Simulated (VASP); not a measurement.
# GaSi15 (a cell with a defect) in VASP: notebook, part 2 of 2

VASP 6.6.1. The steps go on from the part before.

### 3 Electric field gradients, PBE, collinear spin

Contents of INCAR:

```
  ALGO = Normal
  EDIFF = 1E-8
  ENCUT = 400
  GGA = PE
  GGA_COMPAT = F
  ISIF = 2
  ISMEAR = 0
  ISPIN = 2
  LASPH = T
  LCHARG = F
  LEFG = T
  LORBIT = 11
  LREAL = F
  LWAVE = F
  MAGMOM = 0.02 0.02 0.02 0.02 0.02 0.02 0.02 0.02 0.05 0.05 0.02 0.02 0.02 0.02 0.05 0.02 0.05 0.02 0.02 0.02 0.02 0.05 0.05 0.02 0.02 0.02 0.02 0.02 0.02 0.02 0.12 0.12
  NBANDS = 99
  NELM = 200
  NUPDOWN = 2.0
  PREC = Accurate
  SIGMA = 0.01
```

Contents of KPOINTS:

```
Automatic mesh
0
Gamma
  1 1 1
  0.25 0.25 0.25
```

Contents of POSCAR:

```
GaSi15
1.0
   -5.4697269702      5.4697269702      5.4697269702
    5.4697269702     -5.4697269702      5.4697269702
    5.4697269702      5.4697269702     -5.4697269702
Si Ga
30 2
Direct
   -0.0004302918     -0.0015155161      0.2500322349
   -0.0004302918      0.2500322349     -0.0015155161
   -0.0009554675      0.5000000000      0.7511975991
   -0.0009554675      0.7511975991      0.5000000000
    0.2510684282      0.0006700888      0.0006700888
    0.2495374733      0.2484522490      0.7499677651
    0.2495374733      0.7499677651      0.2484522490
    0.5010852243      0.0015155161      0.7515477510
    0.4991394852      0.2419149164      0.5000000000
    0.4991394852      0.5000000000      0.2419149164
    0.5010852243      0.7515477510      0.0015155161
    0.7503983394     -0.0006700888      0.5000000000
    0.7478469333      0.2488024009      0.2488024009
    0.7503983394      0.5000000000     -0.0006700888
    0.7572245688      0.7580850836      0.7580850836
   -0.0003983394      0.0006700888      0.5000000000
   -0.0072245688      0.2419149164      0.2419149164
   -0.0003983394      0.5000000000      0.0006700888
    0.0021530667      0.7511975991      0.7511975991
    0.2489147757     -0.0015155161      0.2484522490
    0.2489147757      0.2484522490     -0.0015155161
    0.2508605148      0.5000000000      0.7580850836
    0.2508605148      0.7580850836      0.5000000000
    0.4989315718     -0.0006700888     -0.0006700888
    0.5004625267      0.2500322349      0.7515477510
    0.5004625267      0.7515477510      0.2500322349
    0.7504302918      0.0015155161      0.7499677651
    0.7509554675      0.2488024009      0.5000000000
    0.7509554675      0.5000000000      0.2488024009
    0.7504302918      0.7499677651      0.0015155161
    0.2401448082      0.5000000000      0.5000000000
    0.5098551918      0.5000000000      0.5000000000
```

Potentials or basis: VASP PAW PBE potentials, release 64 (Si, Ga_d).

The run is started by

```console
$ cat potpaw_PBE.64/Si/POTCAR potpaw_PBE.64/Ga_d/POTCAR > POTCAR
$ mpirun -np 1 vasp_std > vasp.out
```

OUTCAR:

```text
EDIFF = 1E-8
   ENCUT = 400
   GGA = PE
   ISIF = 2
   ISMEAR = 0
   ISPIN = 2
   LASPH = T
   LORBIT = 11
   LREAL = F
   NELM = 200
   NUPDOWN = 2.0
   PREC = Accurate

 ion  position               nearest neighbor table
   1  1.000  0.998  0.250-  17 2.35  30 2.36  16 2.36  20 2.37
   2  1.000  0.250  0.998-  17 2.35  27 2.36  18 2.36  21 2.37
   3  0.999  0.500  0.751-  18 2.36  22 2.36  19 2.37  28 2.37
   4  0.999  0.751  0.500-  16 2.36  23 2.36  19 2.37  29 2.37
   5  0.251  0.001  0.001-  24 2.36  21 2.36  20 2.36  19 2.36
   6  0.250  0.248  0.750-  22 2.35  21 2.36  16 2.36  25 2.37
[... 24 lines left out ...]
  31  0.240  0.500  0.500-  17 2.41  22 2.41  23 2.41  32 2.56
  32  0.510  0.500  0.500-   9 2.41  10 2.41  15 2.41  31 2.56

  LATTYP: Found a body centered cubic cell.
 ALAT       =    10.9394539404

  Lattice vectors:
[... 565 lines left out ...]
 Q  : nuclear electric quadrupole moment in mb (millibarn)
----------------------------------------------------------------------
 ion       Cq(MHz)       eta       Q (mb)
----------------------------------------------------------------------
   1       0.007       0.855       1.000
   2       0.007       0.855       1.000
   3       0.012       0.232       1.000
   4       0.012       0.232       1.000
   5       0.008       0.410       1.000
   6       0.007       0.855       1.000
[... 24 lines left out ...]
  31       0.157       0.000       1.000
  32       0.157       0.000       1.000
----------------------------------------------------------------------

 total charge

# of ion       s       p       d       tot
------------------------------------------
    1        0.741   0.945   0.000   1.686
    2        0.741   0.945   0.000   1.686
    3        0.742   0.938   0.000   1.679
    4        0.742   0.938   0.000   1.679
    5        0.741   0.947   0.000   1.689
    6        0.741   0.945   0.000   1.686
[... 24 lines left out ...]
   31        0.915   0.869   9.956  11.739
   32        0.915   0.869   9.956  11.739
--------------------------------------------------
tot         24.109  30.016  19.911  74.036

 magnetization (x)

# of ion       s       p       d       tot
------------------------------------------
    1       -0.000   0.013   0.000   0.013
    2       -0.000   0.013   0.000   0.013
    3        0.001   0.017   0.000   0.018
    4        0.001   0.017   0.000   0.018
    5        0.001   0.016   0.000   0.017
    6       -0.000   0.013   0.000   0.013
[... 24 lines left out ...]
   31        0.004   0.172   0.010   0.186
   32        0.004   0.172   0.010   0.186
--------------------------------------------------
tot          0.027   0.923   0.020   0.970
```

OSZICAR:

```text
N       E                     dE             d eps       ncg     rms          rms(c)
DAV:   1     0.590666807399E+03    0.59067E+03   -0.47470E+04   404   0.111E+03
DAV:   2    -0.797559452260E+02   -0.67042E+03   -0.62024E+03   468   0.238E+02
[... 12 lines left out ...]
DAV:  15    -0.164416984787E+03   -0.17524E-05   -0.14276E-06   461   0.357E-03    0.177E-03
DAV:  16    -0.164416985054E+03   -0.26711E-06   -0.13172E-07   472   0.120E-03    0.946E-04
DAV:  17    -0.164416985232E+03   -0.17841E-06   -0.58536E-08   445   0.707E-04    0.468E-04
DAV:  18    -0.164416985257E+03   -0.24376E-07   -0.21142E-08   336   0.435E-04    0.171E-04
DAV:  19    -0.164416985234E+03    0.23256E-07   -0.30791E-09   253   0.201E-04    0.838E-05
DAV:  20    -0.164416985226E+03    0.78853E-08   -0.65594E-10   264   0.104E-04
   1 F= -.16441699E+03 E0= -.16441416E+03  d E =-.564190E-02  mag=     2.0000
```

Wall time 4 min (1 thread of Oxide Virtual Turin-like, shared host); peak memory 0.72 GiB.

What came out:

```
Free energy                                           : -164.4170 eV
Pressure                                              : 1.3 GPa
Largest force                                         : 0.007 eV/Å
Net moment                                            : 2.00 μB per cell
Site moments                                          : Si +0.01, +0.02, +0.04 (each value once); Ga +0.19 μB
Largest electric field gradient by atom               : Si +3.1, +5.0, +3.5, -7.8 (each value once); Ga +65.0 V/Å²
Valence electrons inside the program's atomic spheres : Si 1.69, 1.68 (each value once); Ga 11.74
```

Forces on the atoms (eV/Å):
```
Si   0.000  0.001  0.000
Si   0.000  0.000  0.001
Si  -0.002  0.002  0.002
Si  -0.002  0.002  0.002
Si  -0.002 -0.001 -0.001
Si  -0.001  0.000  0.000
Si  -0.001  0.000  0.000
Si   0.000  0.001  0.000
Si   0.000  0.000 -0.002
Si   0.000 -0.002  0.000
Si   0.000  0.000  0.001
Si   0.001 -0.001  0.002
Si  -0.002  0.002  0.002
Si   0.001  0.002 -0.001
Si   0.002  0.000  0.000
Si  -0.001  0.001 -0.002
Si  -0.002  0.000  0.000
Si  -0.001 -0.002  0.001
Si   0.002 -0.002 -0.002
Si   0.000 -0.001  0.000
Si   0.000  0.000 -0.001
Si   0.000  0.002  0.000
Si   0.000  0.000  0.002
Si   0.002  0.001  0.001
Si   0.001  0.000  0.000
Si   0.001  0.000  0.000
Si   0.000 -0.001  0.000
Si   0.002 -0.002 -0.002
Si   0.002 -0.002 -0.002
Si   0.000  0.000 -0.001
Ga   0.004 -0.004 -0.004
Ga  -0.004  0.004  0.004
```

Electric field gradients, principal values (V/Å²):
```csv
atom,least,middle,greatest (by size)
1 Si,-0.223,-2.855,3.078
2 Si,-0.223,-2.855,3.078
3 Si,-1.928,-3.090,5.018
4 Si,-1.928,-3.090,5.018
5 Si,-1.019,-2.433,3.452
6 Si,-0.223,-2.856,3.079
7 Si,-0.223,-2.856,3.079
8 Si,-0.223,-2.856,3.079
9 Si,0.747,7.016,-7.764
10 Si,0.747,7.016,-7.764
11 Si,-0.223,-2.856,3.079
12 Si,-1.019,-2.433,3.452
13 Si,-1.928,-3.090,5.018
14 Si,-1.019,-2.433,3.452
15 Si,0.749,7.016,-7.765
16 Si,-1.019,-2.433,3.452
17 Si,0.749,7.016,-7.765
18 Si,-1.019,-2.433,3.452
19 Si,-1.928,-3.090,5.018
20 Si,-0.223,-2.856,3.079
21 Si,-0.223,-2.856,3.079
22 Si,0.747,7.016,-7.764
23 Si,0.747,7.016,-7.764
24 Si,-1.019,-2.433,3.452
25 Si,-0.223,-2.856,3.079
26 Si,-0.223,-2.856,3.079
27 Si,-0.223,-2.855,3.078
28 Si,-1.928,-3.090,5.018
29 Si,-1.928,-3.090,5.018
30 Si,-0.223,-2.855,3.078
31 Ga,-32.515,-32.516,65.031
32 Ga,-32.515,-32.516,65.031
```

Caveat: the k points lie up to 0.81 Å⁻¹ apart, too coarse for converged energies, forces and pressures; without QUAD_EFG the Cq values of the log hold for a quadrupole moment of 1 mb, not for the nuclei; the total moment is fixed, so each spin has its own Fermi level and the state may be an excited one.
